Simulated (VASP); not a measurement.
# CsTlF3 (Fm-3m) in VASP: single point with PBEsol

Aim: the single point of CsTlF3 with PBEsol.

Program: VASP 6.6.1. These are calculated values, not measurements. Logs are shortened: lines on timing, memory, paths and dates and some standing lists are left out, and cuts for length are marked.

### 1 The cell of the first run

It takes space group Fm-3m (No. 225, cubic). The conventional cell has a = 9.560 Å, b = 9.560 Å, c = 9.560 Å, α = 90.00°, β = 90.00°, γ = 90.00°. Cs (site symmetry -43m) has 12 F at 3.39 Å and 8 Tl at 4.14 Å within 4.5 Å. Tl (site symmetry m-3m) has 6 F at 2.60 Å within 3.4 Å. Tl (site symmetry m-3m) has 6 F at 2.18 Å within 2.9 Å. Within 2.9 Å of F (site symmetry 4mm) lie 2 Tl at 2.18 to 2.60 Å.

### 2 Single point, PBEsol

The input, INCAR:

```
ALGO = Normal
EDIFF = 1E-6
ENCUT = 520
GGA = PS
ISIF = 2
ISMEAR = -1
LASPH = True
LCHARG = False
LREAL = False
LWAVE = False
NBANDS = 54
NELM = 100
PREC = Accurate
SIGMA = 0.05
```

The input, KPOINTS:

```
k-points
0
Gamma
  4 4 4
```

The input, POSCAR:

```
CsTlF3
1.0
    0.0000000000      4.7799730000      4.7799730000
    4.7799730000      0.0000000000      4.7799730000
    4.7799730000      4.7799730000      0.0000000000
Cs Tl F
2 2 6
Direct
    0.7500000000      0.7500000000      0.7500000000
    0.2500000000      0.2500000000      0.2500000000
    0.5000000000      0.5000000000      0.5000000000
    0.0000000000      0.0000000000      0.0000000000
    0.7723400000      0.2276600000      0.2276600000
    0.2276600000      0.2276600000      0.7723400000
    0.2276600000      0.7723400000      0.7723400000
    0.2276600000      0.7723400000      0.2276600000
    0.7723400000      0.2276600000      0.7723400000
    0.7723400000      0.7723400000      0.2276600000
```

Potentials or basis: VASP PAW PBE potentials, release 64 (Cs_sv, Tl_d, F).

Launch:

```console
$ cat potpaw_PBE.64/Cs_sv/POTCAR potpaw_PBE.64/Tl_d/POTCAR potpaw_PBE.64/F/POTCAR > POTCAR
$ mpirun -np 1 vasp_std > vasp.out
```

OUTCAR:

```text
EDIFF = 1E-6
   ENCUT = 520
   GGA = PS
   ISIF = 2
   ISMEAR = -1
   LASPH = True
   LREAL = False
   NELM = 100
   PREC = Accurate

 ion  position               nearest neighbor table
   1  0.750  0.750  0.750-
   2  0.250  0.250  0.250-
   3  0.500  0.500  0.500-   5 2.60   6 2.60   7 2.60   8 2.60   9 2.60  10 2.60
   4  0.000  0.000  0.000-   5 2.18   6 2.18   7 2.18   8 2.18   9 2.18  10 2.18
   5  0.772  0.228  0.228-   4 2.18   3 2.60
   6  0.228  0.228  0.772-   4 2.18   3 2.60
   7  0.228  0.772  0.772-   4 2.18   3 2.60
   8  0.228  0.772  0.228-   4 2.18   3 2.60
   9  0.772  0.228  0.772-   4 2.18   3 2.60
  10  0.772  0.772  0.228-   4 2.18   3 2.60

  LATTYP: Found a face centered cubic cell.
 ALAT       =     9.5599460000

  Lattice vectors:

 A1 = (   0.0000000000,   4.7799730000,   4.7799730000)
 A2 = (   4.7799730000,   0.0000000000,   4.7799730000)
 A3 = (   4.7799730000,   4.7799730000,   0.0000000000)

Analysis of symmetry for initial positions (statically):
=====================================================================
 Subroutine PRICEL returns:
 Original cell was already a primitive cell.

 Routine SETGRP: Setting up the symmetry group for a
 face centered cubic supercell.

 Subroutine GETGRP returns: Found 48 space group operations
 (whereof 48 operations were pure point group operations)
 out of a pool of 48 trial point group operations.

The static configuration has the point symmetry O_h .

Analysis of symmetry for dynamics (positions and initial velocities):
=====================================================================
 Subroutine PRICEL returns:
 Original cell was already a primitive cell.

 Routine SETGRP: Setting up the symmetry group for a
 face centered cubic supercell.

 Subroutine GETGRP returns: Found 48 space group operations
 (whereof 48 operations were pure point group operations)
 out of a pool of 48 trial point group operations.

The dynamic configuration has the point symmetry O_h .

 Subroutine INISYM returns: Found 48 space group operations
 (whereof 48 operations are pure point group operations),
 and found     1 'primitive' translations

----------------------------------------------------------------------------------------

                                     Primitive cell

  volume of cell :     218.4270

  direct lattice vectors                    reciprocal lattice vectors
     0.000000000  4.779973000  4.779973000    -0.104603101  0.104603101  0.104603101
     4.779973000  0.000000000  4.779973000     0.104603101 -0.104603101  0.104603101
     4.779973000  4.779973000  0.000000000     0.104603101  0.104603101 -0.104603101

  length of vectors
     6.759902644  6.759902644  6.759902644     0.181177886  0.181177886  0.181177886

  position of ions in fractional coordinates (direct lattice)
     0.750000000  0.750000000  0.750000000
     0.250000000  0.250000000  0.250000000
     0.500000000  0.500000000  0.500000000
     0.000000000  0.000000000  0.000000000
     0.772340000  0.227660000  0.227660000
     0.227660000  0.227660000  0.772340000
     0.227660000  0.772340000  0.772340000
     0.227660000  0.772340000  0.227660000
     0.772340000  0.227660000  0.772340000
     0.772340000  0.772340000  0.227660000

  ion indices of the primitive-cell ions
   primitive index   ion index
                 1           1
                 2           2
                 3           3
                 4           4
                 5           5
                 6           6
                 7           7
                 8           8
                 9           9
                10          10

----------------------------------------------------------------------------------------

 KPOINTS: k-points

Automatic generation of k-mesh.
 Grid dimensions read from file:
 generate k-points for:    4    4    4

 Generating k-lattice:

  Cartesian coordinates                     Fractional coordinates (reciprocal lattice)
    -0.026150775  0.026150775  0.026150775     0.250000000  0.000000000  0.000000000
     0.026150775 -0.026150775  0.026150775     0.000000000  0.250000000  0.000000000
     0.026150775  0.026150775 -0.026150775     0.000000000  0.000000000  0.250000000

  Length of vectors
     0.045294472  0.045294472  0.045294472

  Shift w.r.t. Gamma in fractional coordinates (k-lattice)
     0.000000000  0.000000000  0.000000000

 Subroutine IBZKPT returns following result:
 ===========================================

 Found      8 irreducible k-points:

 Following reciprocal coordinates:
            Coordinates               Weight
  0.000000  0.000000  0.000000      1.000000
  0.250000  0.000000  0.000000      8.000000
  0.500000  0.000000  0.000000      4.000000
  0.250000  0.250000  0.000000      6.000000
  0.500000  0.250000  0.000000     24.000000
 -0.250000  0.250000  0.000000     12.000000
  0.500000  0.500000  0.000000      3.000000
 -0.250000  0.500000  0.250000      6.000000
   k-points           NKPTS =      8   k-points in BZ     NKDIM =      8   number of bands    NBANDS=     54
   number of dos      NEDOS =    301   number of ions     NIONS =     10
   total plane-waves  NPLWV = 125000
   dimension x,y,z NGX =    50 NGY =   50 NGZ =   50
   dimension x,y,z NGXF=   100 NGYF=  100 NGZF=  100
   ions per type =               2   2   6
   NGX,Y,Z   is equivalent  to a cutoff of  12.30, 12.30, 12.30 a.u.
   NGXF,Y,Z  is equivalent  to a cutoff of  24.59, 24.59, 24.59 a.u.
 SYSTEM =  unknown system
   PREC   = accura    normal or accurate (medium, high low for compatibility)
   ISTART =      0    job   : 0-new  1-cont  2-samecut
   ICHARG =      2    charge: 1-file 2-atom 10-const
   ISPIN  =      1    spin polarized calculation?
   LNONCOLLINEAR =      F non collinear calculations
   LSORBIT =      F    spin-orbit coupling
   LASPH  =      T    aspherical Exc in radial PAW
   ENCUT  =  520.0 eV  38.22 Ry    6.18 a.u.  12.57 12.57 12.57*2*pi/ulx,y,z
   NELM   =    100;   NELMIN=  2; NELMDL= -5     # of ELM steps
   EDIFF  = 0.1E-05   stopping-criterion for ELM
   LREAL  =      F    real-space projection
   EDIFFG = 0.1E-04   stopping-criterion for IOM
   NSW    =      0    number of steps for IOM
   IBRION =     -1    ionic relax: 0-MD 1-quasi-New 2-CG
   NFREE  =      0    steps in history (QN), initial steepest desc. (CG)
   ISIF   =      2    stress and relaxation
   ISYM   =      2    0-nonsym 1-usesym 2-fastsym
   POTIM  = 0.5000    time-step for ionic-motion
   TEBEG  =    0.0;   TEEND  =   0.0 temperature during run
   PSTRESS=    0.0 pullay stress
   NELECT =      86.0000    total number of electrons
   NUPDOWN=      -1.0000    fix difference up-down
   EMIN   =  10.00;   EMAX   =-10.00  energy-range for DOS
   EFERMI =   0.00;   METHOD = LEGACY
   ISMEAR =    -1;   SIGMA  =   0.05  broadening in eV -4-tet -1-fermi 0-gaus
   EFERMI_NEDOS =   21; number of points for ismear=-14 and -15
   IALGO  =     38    algorithm
   IMIX   =      4    mixing-type and parameters
     AMIX     =   0.40;   BMIX     =  1.00
     AMIX_MAG =   1.60;   BMIX_MAG =  1.00
  volume/ion in A,a.u.               =      21.84       147.40
  Fermi-wavevector in a.u.,A,eV,Ry     =   1.199883  2.267450 19.588567  1.439719
  Thomas-Fermi vector in A             =   2.335734
   LORBIT       =      0    0 simple, 1 ext, 2 COOP (PROOUT), +10 PAW based schemes
   GGA     = PS    functional components
   LHFCALC =     F    Hartree Fock is set to
   AEXX    =    0.0000 exact exchange contribution
   IVDW    =     0    specifies the selected vdW correction
   LEPSILON=     F    determine dielectric tensor
   LRPA    =     F    only Hartree local field effects (RPA)
 non-spin polarized calculation
  energy-cutoff  :      520.00
  volume of cell :      218.43
 maximum number of plane-waves:      5961
   NGX = 25   NGY = 25   NGZ = 25

 number of electron      85.9999990 magnetization

 Free energy of the ion-electron system (eV)
  ---------------------------------------------------
  ext. energy  EPLUGINS =         0.00000000
  ---------------------------------------------------
  free energy    TOTEN  =       -41.21431279 eV

  energy without entropy =      -41.21431279  energy(sigma->0) =      -41.21431279

 E-fermi :   1.6460     XC(G=0):  -8.9026

 val. band max:        0.5963972231   @ k =   0.5000   0.5000   0.0000
 cond. band min:       2.6716675540   @ k =   0.5000   0.0000   0.0000
 fundamental gap:      2.0752703309
 Fermi energy:         1.6459677615

 k-point     1 :       0.0000    0.0000    0.0000
  band No.  band energies     occupation
      1     -21.0385      2.00000
      2     -20.7756      2.00000
      3     -20.7756      2.00000
      4     -20.7395      2.00000
      5     -20.7395      2.00000
      6     -20.7395      2.00000
[... 46 lines left out ...]
     53       8.8221      0.00000
     54       9.2713      0.00000

 k-point     2 :       0.2500    0.0000    0.0000
  band No.  band energies     occupation
      1     -21.0149      2.00000
      2     -20.7770      2.00000
      3     -20.7770      2.00000
      4     -20.7587      2.00000
      5     -20.7376      2.00000
      6     -20.7376      2.00000
[... 46 lines left out ...]
     53       8.4068      0.00000
     54       9.1561      0.00000
[... 283 lines left out ...]
     53       8.6498      0.00000
     54       8.7198      0.00000

 k-point     8 :      -0.2500    0.5000    0.2500
  band No.  band energies     occupation
      1     -20.9758      2.00000
      2     -20.8040      2.00000
      3     -20.7769      2.00000
      4     -20.7475      2.00000
      5     -20.7475      2.00000
      6     -20.7431      2.00000
[... 46 lines left out ...]
     53       8.6907      0.00000
     54       8.9601      0.00000

------------------------ aborting loop because EDIFF is reached ----------------------------------------

  FORCE on cell =-STRESS in cart. coord.  units (eV):
  Direction    XX          YY          ZZ          XY          YZ          ZX
  --------------------------------------------------------------------------------------
  -------------------------------------------------------------------------------------
  Total       -0.2668942     -0.2668942     -0.2668942      0.0000000      0.0000000     -0.0000000
  in kB       -1.9576879     -1.9576879     -1.9576879      0.0000000      0.0000000     -0.0000000
  external PRESSURE =      -1.9576879 kB  Pullay stress =       0.0000000 kB

 VOLUME and BASIS-vectors are now :
 -----------------------------------------------------------------------------
  energy-cutoff  :      520.00
  volume of cell :      218.43
      direct lattice vectors                 reciprocal lattice vectors
     0.000000000  4.779973000  4.779973000    -0.104603101  0.104603101  0.104603101
     4.779973000  0.000000000  4.779973000     0.104603101 -0.104603101  0.104603101
     4.779973000  4.779973000  0.000000000     0.104603101  0.104603101 -0.104603101

 POSITION                                       TOTAL-FORCE (eV/Angst)
 -----------------------------------------------------------------------------------
      7.16996      7.16996      7.16996         0.000000      0.000000      0.000000
      2.38999      2.38999      2.38999         0.000000     -0.000000     -0.000000
      4.77997      4.77997      4.77997         0.000000     -0.000000     -0.000000
      0.00000      0.00000      0.00000         0.000000      0.000000      0.000000
      2.17642      4.77997      4.77997         0.103464      0.000000      0.000000
      4.77997      4.77997      2.17642         0.000000      0.000000      0.103464
      7.38353      4.77997      4.77997        -0.103464      0.000000      0.000000
      4.77997      2.17642      4.77997         0.000000      0.103464      0.000000
      4.77997      7.38353      4.77997         0.000000     -0.103464      0.000000
      4.77997      4.77997      7.38353         0.000000      0.000000     -0.103464
 -----------------------------------------------------------------------------------
    total drift:                                0.000000      0.000000      0.000000

  FREE ENERGIE OF THE ION-ELECTRON SYSTEM (eV)
  ---------------------------------------------------
  free  energy   TOTEN  =       -41.2143127861 eV

  energy  without entropy=      -41.2143127858  energy(sigma->0) =      -41.21431279
```

Run time: 2.8 min. Hardware: 1 thread of AMD EPYC 7R43 (Zen 3), shared host; peak memory 0.34 GiB.

What came out:

```
Free energy            : -41.2143 eV
Pressure               : -0.2 GPa
Largest force          : 0.103 eV/Å
Band gap on the k mesh : 2.08 eV, indirect (least direct gap 2.61 eV)
```

Forces in eV/Å, atoms in the order of the input:
```
Cs   0.000  0.000  0.000
Cs   0.000  0.000  0.000
Tl   0.000  0.000  0.000
Tl   0.000  0.000  0.000
F    0.103  0.000  0.000
F    0.000  0.000  0.103
F   -0.103  0.000  0.000
F    0.000  0.103  0.000
F    0.000 -0.103  0.000
F    0.000  0.000 -0.103
```

Levels at points of the mesh, in eV from the valence-band top:
| k point | band 39 | band 40 | band 41 | band 42 | band 43 | band 44 | band 45 | band 46 | band 47 | band 48 |
| --- | --- | --- | --- | --- | --- | --- | --- | --- | --- | --- |
| (0.00, 0.00, 0.00) | -2.31 | -2.31 | -2.31 | -1.87 | -1.87 | 3.34 | 4.67 | 4.67 | 4.67 | 5.92 |
| (0.50, 0.00, 0.00) | -2.54 | -2.39 | -2.23 | -2.23 | -0.69 | 2.08 | 5.61 | 5.61 | 6.07 | 6.80 |
| (0.50, 0.50, 0.00) | -2.44 | -2.44 | -2.32 | -1.87 | 0.00 | 2.80 | 4.77 | 5.70 | 5.70 | 6.52 |

Caveat: the PAW data sets were made with another functional, which shifts forces and pressure a little; spin-orbit coupling is left out, which moves the levels of the heavy elements.
